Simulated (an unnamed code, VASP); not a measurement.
# TaSe2 in two plane-wave programs

Aim: how closely do two programs agree when they are given the same cell, functional and k mesh? The structure shown is the end of the VASP relaxation below.

Program: the unnamed code. Level of theory: plane waves, with VASP 6.6.1 beside it; single point at LDA and band structure at LDA. Results are calculated unless marked as measured.

### Step 1. The starting structure

The cell holds 3 atoms: 2 Se and 1 Ta. Its edges and angles: a = 3.437 Å, b = 3.437 Å, c = 18.202 Å, α = 90.0°, β = 90.0°, γ = 120.0°. It derives from TaSe2. As first built, before any earlier steps moved the atoms: kind sheets cut from a layered crystal; sheets 1. Vacuum lies along c.

Coordinates:

```cif
data_structure
_symmetry_space_group_name_H-M 'P 1'
_symmetry_Int_Tables_number 1
_cell_length_a 3.4370
_cell_length_b 3.4370
_cell_length_c 18.2017
_cell_angle_alpha 90.000
_cell_angle_beta 90.000
_cell_angle_gamma 120.000
_cell_volume 186.21
loop_
_atom_site_label
_atom_site_type_symbol
_atom_site_fract_x
_atom_site_fract_y
_atom_site_fract_z
_atom_site_occupancy
Se1 Se 0.33333 0.66667 0.58995 1
Se2 Se 0.00000 0.00000 0.41005 1
Ta3 Ta 0.66667 0.33333 0.50000 1
```

### Step 2. VASP: relaxation, LDA

This run makes the geometry at which the two programs are then compared.

Lines of VASP's logs that name or quote its potential files are left out.

INCAR

```
SYSTEM = TaSe2
PREC = Normal
ENCUT = 300
EDIFF = 1E-05
NELM = 120
ISMEAR = 0
SIGMA = 0.05
LREAL = .FALSE.
ALGO = Fast
GGA = CA
NBANDS = 16
ISPIN = 2
MAGMOM = 0.6 0.6 0.6
LMAXMIX = 4
LORBIT = 11
LWAVE = .FALSE.
LCHARG = .FALSE.
KPAR = 2
IBRION = 2
NSW = 40
ISIF = 2
EDIFFG = -0.03
POTIM = 0.4
MAXMIX = 40
IDIPOL = 3
LDIPOL = .TRUE.
DIPOL = 0.5 0.5 0.5
```

POSCAR

```
TaSe2
1.0
    3.4370000000      0.0000000000      0.0000000000
   -1.7185000000      2.9765293130      0.0000000000
    0.0000000000      0.0000000000     18.2016666666
Se Ta
2 1
Direct
    0.3333333330      0.6666666670      0.5879498210
    0.0000000000      0.0000000000      0.4120501790
    0.6666666670      0.3333333330      0.5000000000
```

KPOINTS

```
Automatic mesh
0
Gamma
9 9 1
0 0 0
```

The projector-augmented-wave data sets are Se and Ta (LDA family, release 64).

Run with:

```
$ mpirun -np 2 vasp_std
```

Numbers of over 12 decimals in the logs are rounded to 6 here.

Log:

```text
[banner, memory and clock lines left out]
running    2 mpi-ranks, on    1 nodes
 distrk:  each k-point on    1 cores,    2 groups
 distr:  one band on    1 cores,    1 groups

 POSCAR found type information on POSCAR SeTa
 POSCAR found :  2 types and       3 ions
 LDA part: xc-table for (Slater(with rela. corr.)+CA(PZ))
 , standard interpolation
 POSCAR, INCAR and KPOINTS ok, starting setup
 FFT: planning ... GRIDC
 FFT: planning ... GRID_SOFT
 FFT: planning ... GRID
 WAVECAR not read
 entering main loop
       N       E                     dE             d eps       ncg     rms          rms(c)
DAV:   1     0.790672045294E+02    0.79067E+02   -0.41622E+03   768   0.489E+02
DAV:   2    -0.157552448244E+02   -0.94822E+02   -0.87265E+02  1176   0.126E+02
DAV:   3    -0.243220492852E+02   -0.85668E+01   -0.84599E+01  1080   0.452E+01
DAV:   4    -0.244655597885E+02   -0.14351E+00   -0.14341E+00   976   0.696E+00
DAV:   5    -0.244686127371E+02   -0.30529E-02   -0.30513E-02  1104   0.915E-01    0.179E+01
RMM:   6    -0.234488056728E+02    0.10198E+01   -0.17690E+00   768   0.559E+00    0.854E+00
RMM:   7    -0.233461242651E+02    0.10268E+00   -0.52685E-01   768   0.322E+00    0.292E+00
RMM:   8    -0.233432368641E+02    0.28874E-02   -0.13782E-01   768   0.182E+00    0.960E-01
RMM:   9    -0.233558130036E+02   -0.12576E-01   -0.14982E-02   774   0.664E-01    0.807E-01
RMM:  10    -0.233799230195E+02   -0.24110E-01   -0.58137E-03   768   0.379E-01    0.597E-01
RMM:  11    -0.234058857496E+02   -0.25963E-01   -0.49931E-03   768   0.310E-01    0.338E-01
RMM:  12    -0.234154119771E+02   -0.95262E-02   -0.22167E-03   768   0.186E-01    0.184E-01
RMM:  13    -0.234192205770E+02   -0.38086E-02   -0.12618E-03   773   0.134E-01    0.911E-02
RMM:  14    -0.234201801325E+02   -0.95956E-03   -0.25379E-04   774   0.706E-02    0.540E-02
RMM:  15    -0.234201520176E+02    0.28115E-04   -0.14808E-04   730   0.487E-02    0.291E-02
RMM:  16    -0.234204068249E+02   -0.25481E-03   -0.58178E-05   694   0.327E-02    0.136E-02
RMM:  17    -0.234205260941E+02   -0.11927E-03   -0.17024E-05   588   0.165E-02    0.682E-03
RMM:  18    -0.234206187793E+02   -0.92685E-04   -0.11675E-05   573   0.126E-02    0.409E-03
RMM:  19    -0.234207049973E+02   -0.86218E-04   -0.92379E-06   529   0.951E-03    0.230E-03
RMM:  20    -0.234207713122E+02   -0.66315E-04   -0.68282E-06   524   0.828E-03    0.172E-03
RMM:  21    -0.234207961756E+02   -0.24863E-04   -0.26225E-06   426   0.502E-03    0.724E-04
RMM:  22    -0.234208071876E+02   -0.11012E-04   -0.11843E-06   372   0.410E-03    0.491E-04
RMM:  23    -0.234208124379E+02   -0.52503E-05   -0.81638E-07   377   0.391E-03
   1 F= -.23420812E+02 E0= -.23418240E+02  d E =-.234208E+02  mag=     0.0002
 curvature:   0.00 expect dE= 0.000E+00 dE for cont linesearch  0.000E+00
 trial: gam= 0.00000 g(F)=  0.230E-01 g(S)=  0.000E+00 ort = 0.000E+00 (trialstep = 0.100E+01)
 search vector abs. value=  0.230E-01
 bond charge predicted
       N       E                     dE             d eps       ncg     rms          rms(c)
DAV:   1    -0.234345777550E+02   -0.13771E-01   -0.70356E-01   944   0.426E+00    0.568E-01
RMM:   2    -0.234362854820E+02   -0.17077E-02   -0.28991E-02   768   0.913E-01    0.188E-01
RMM:   3    -0.234368431117E+02   -0.55763E-03   -0.29321E-03   774   0.320E-01    0.113E-01
RMM:   4    -0.234369350485E+02   -0.91937E-04   -0.70711E-04   773   0.154E-01    0.725E-02
RMM:   5    -0.234369445667E+02   -0.95182E-05   -0.17467E-04   770   0.733E-02    0.377E-02
RMM:   6    -0.234369726085E+02   -0.28042E-04   -0.56241E-05   749   0.404E-02    0.835E-03
RMM:   7    -0.234370076788E+02   -0.35070E-04   -0.15175E-05   578   0.210E-02    0.393E-03
RMM:   8    -0.234370186073E+02   -0.10928E-04   -0.36093E-06   520   0.104E-02    0.269E-03
RMM:   9    -0.234370215653E+02   -0.29581E-05   -0.82149E-07   428   0.526E-03
   2 F= -.23437022E+02 E0= -.23434498E+02  d E =-.162091E-01  mag=    -0.0003
 trial-energy change:   -0.016209  1 .order   -0.016251   -0.022986   -0.009515
 step:   1.7297(harm=  1.7063)  dis= 0.03643  next Energy=   -23.440477 (dE=-0.197E-01)
 bond charge predicted
       N       E                     dE             d eps       ncg     rms          rms(c)
DAV:   1    -0.234392286070E+02   -0.22100E-02   -0.37502E-01   800   0.310E+00    0.415E-01
RMM:   2    -0.234402133588E+02   -0.98475E-03   -0.14652E-02   768   0.655E-01    0.411E-02
RMM:   3    -0.234404056525E+02   -0.19229E-03   -0.17144E-03   784   0.239E-01    0.159E-02
RMM:   4    -0.234404348746E+02   -0.29222E-04   -0.29252E-04   754   0.104E-01    0.154E-02
RMM:   5    -0.234404467314E+02   -0.11857E-04   -0.71430E-05   706   0.481E-02    0.110E-02
RMM:   6    -0.234404566651E+02   -0.99337E-05   -0.13363E-05   545   0.216E-02
   3 F= -.23440457E+02 E0= -.23437902E+02  d E =-.196442E-01  mag=    -0.0003
 curvature:  -0.85 expect dE=-0.552E-06 dE for cont linesearch -0.552E-06
 trial: gam= 0.00000 g(F)=  0.648E-06 g(S)=  0.000E+00 ort =-0.122E-03 (trialstep = 0.115E+01)
 search vector abs. value=  0.648E-06
 reached required accuracy - stopping structural energy minimisation
```

Hardware: 2 MPI ranks of AMD EPYC 7R43 (Zen 3), shared host.

OUTCAR, selected parts (step 2):

```text
ion  position               nearest neighbor table
   1  0.333  0.667  0.588-   3 2.55   3 2.55   3 2.55
   2  0.000  0.000  0.412-   3 2.55   3 2.55   3 2.55
   3  0.667  0.333  0.500-   1 2.55   2 2.55   1 2.55   2 2.55   2 2.55   1 2.55

  LATTYP: Found a hexagonal cell.
 ALAT       =     3.4370000000
 C/A-ratio  =     5.2958006013

 Subroutine GETGRP returns: Found 12 space group operations
 (whereof  6 operations were pure point group operations)

The static configuration has the point symmetry C_3v.
 The point group associated with its full space group is D_3d.

 Found     12 irreducible k-points:

   k-points           NKPTS =     12   k-points in BZ     NKDIM =     12   number of bands    NBANDS=     16

   dimension x,y,z NGX =    16 NGY =   16 NGZ =   80
   dimension x,y,z NGXF=    32 NGYF=   32 NGZF=  160

   ENCUT  =  300.0 eV  22.05 Ry    4.70 a.u.   4.85  4.85 25.71*2*pi/ulx,y,z

   NELECT =      17.0000    total number of electrons

 k-points in reciprocal lattice and weights: Automatic mesh
   0.00000000  0.00000000  0.00000000       0.012
   0.11111111  0.00000000  0.00000000       0.074
   0.22222222  0.00000000  0.00000000       0.074
   0.33333333  0.00000000  0.00000000       0.074
   0.44444444  0.00000000  0.00000000       0.074
   0.11111111  0.11111111  0.00000000       0.074
   0.22222222  0.11111111  0.00000000       0.148
   0.33333333  0.11111111  0.00000000       0.148
   0.44444444  0.11111111  0.00000000       0.074
   0.22222222  0.22222222  0.00000000       0.074
   0.33333333  0.22222222  0.00000000       0.148
   0.33333333  0.33333333  0.00000000       0.025

 dipolmoment           0.000000      0.000000     -0.000003 electrons x Angstroem

 average (electrostatic) potential at core
       1 -66.0759       2 -66.0758       3 -44.2703

 E-fermi :  -1.5370

 spin component 1
 k-point     1 :       0.0000    0.0000    0.0000
  band No.  band energies     occupation
    ...
      2     -15.1049      1.00000
      3      -7.5958      1.00000
      4      -4.6459      1.00000
      5      -4.6459      1.00000
      6      -3.9858      1.00000
      7      -1.4546      0.00991
      8      -1.4546      0.00991
      9      -1.4066      0.00011
     10      -1.3365      0.00000
     11      -1.3365      0.00000
    ...

 k-point     2 :       0.1111    0.0000    0.0000
  band No.  band energies     occupation
    ...
      4      -5.3003      1.00000
      5      -4.5666      1.00000
      6      -3.5142      1.00000
      7      -2.9931      1.00000
      8      -2.3068      1.00000
      9      -1.4905      0.09436
     10      -0.6374      0.00000
     11      -0.4935      0.00000
     12       1.8794      0.00000
     13       2.5639      0.00000
    ...

 k-point     3 :       0.2222    0.0000    0.0000
  band No.  band energies     occupation
    ...
      5      -4.9166      1.00000
      6      -4.4777      1.00000
      7      -3.3331      1.00000
      8      -2.8971      1.00000
      9      -1.9257      1.00000
     10      -0.1701      0.00000
     11       0.0989      0.00000
     12       1.5766      0.00000
     13       2.5851      0.00000
     14       3.6953      0.00000
    ...

 k-point     4 :       0.3333    0.0000    0.0000
  band No.  band energies     occupation
    ...
      5      -5.6963      1.00000
      6      -4.6241      1.00000
      7      -3.8623      1.00000
      8      -2.9939      1.00000
      9      -2.4118      1.00000
     10       0.4200      0.00000
     11       0.4432      0.00000
     12       2.3928      0.00000
     13       2.8034      0.00000
     14       3.9194      0.00000
    ...

 k-point     5 :       0.4444    0.0000    0.0000
  band No.  band energies     occupation
    ...
      5      -5.5105      1.00000
      6      -4.8076      1.00000
      7      -4.1186      1.00000
      8      -2.9225      1.00000
      9      -2.6233      1.00000
     10       0.7283      0.00000
     11       1.1391      0.00000
     12       2.7312      0.00000
     13       2.9609      0.00000
     14       3.3751      0.00000
    ...

 k-point     6 :       0.1111    0.1111    0.0000
  band No.  band energies     occupation
    ...
      4      -5.8404      1.00000
      5      -4.6820      1.00000
      6      -4.0243      1.00000
      7      -3.5801      1.00000
      8      -2.9456      1.00000
      9      -1.4043      0.00009
     10      -0.5181      0.00000
     11      -0.0345      0.00000
     12       1.8414      0.00000
     13       2.1334      0.00000
    ...

  Total       -0.7448108     -0.7448108     -0.0480327      0.0000000     -0.0000000      0.0000000
  in kB       -6.4084902     -6.4084902     -0.4132823      0.0000000     -0.0000000      0.0000000
  external PRESSURE =      -4.4100875 kB  Pullay stress =       0.0000000 kB

  energy-cutoff  :      300.00
  volume of cell :      186.21
      direct lattice vectors                 reciprocal lattice vectors
     3.437000000  0.000000000  0.000000000     0.290951411  0.167980876  0.000000000
    -1.718500000  2.976529313  0.000000000     0.000000000  0.335961751  0.000000000
     0.000000000  0.000000000 18.201666667     0.000000000  0.000000000  0.054940024

 POSITION                                       TOTAL-FORCE (eV/Angst)
 -----------------------------------------------------------------------------------
     -0.00000      1.98435     10.73810         0.000000      0.000000     -0.002898
      0.00000      0.00000      7.46357        -0.000000     -0.000000      0.002898
      1.71850      0.99218      9.10083        -0.000000     -0.000000     -0.000000
 -----------------------------------------------------------------------------------
    total drift:                                0.000001     -0.000001     -0.000124

  FREE ENERGIE OF THE ION-ELECTRON SYSTEM (eV)
  ---------------------------------------------------
  free  energy   TOTEN  =       -23.4404566651 eV

  energy  without entropy=      -23.4353472072  energy(sigma->0) =      -23.43790194

 reached required accuracy - stopping structural energy minimisation

 vacuum level on the upper side and lower side of the slab         3.195         3.195

 total charge
# of ion       s       p       d       tot
------------------------------------------
    1        1.476   2.372   0.057   3.904
    2        1.476   2.372   0.057   3.904
    3        0.563   0.761   3.333   4.658
--------------------------------------------------
tot          3.515   5.505   3.447  12.466

 magnetization (x)
# of ion       s       p       d       tot
------------------------------------------
    1       -0.000  -0.000  -0.000  -0.000
    2       -0.000  -0.000  -0.000  -0.000
    3        0.000   0.000  -0.000  -0.000
--------------------------------------------------
tot          0.000  -0.000  -0.000  -0.000

[... 6 further parts left out ...]
```

The data set Ta keeps the semicore shell frozen, which is cheaper and a little less accurate.

(Continued in part 2 of 3.)

[Lines on the potential files, build, host, timing and source positions are cut from VASP's logs without a mark.]

[Logs are printed without paths, hosts, clocks, repeated set-up lines and the standing remarks that a program may print on its own settings, such as how far it seeks lower states.]

[Hosts, paths, dates, database ids (printed as entryN), source tags and the programs' standing remarks are cut or masked in the printed files.]
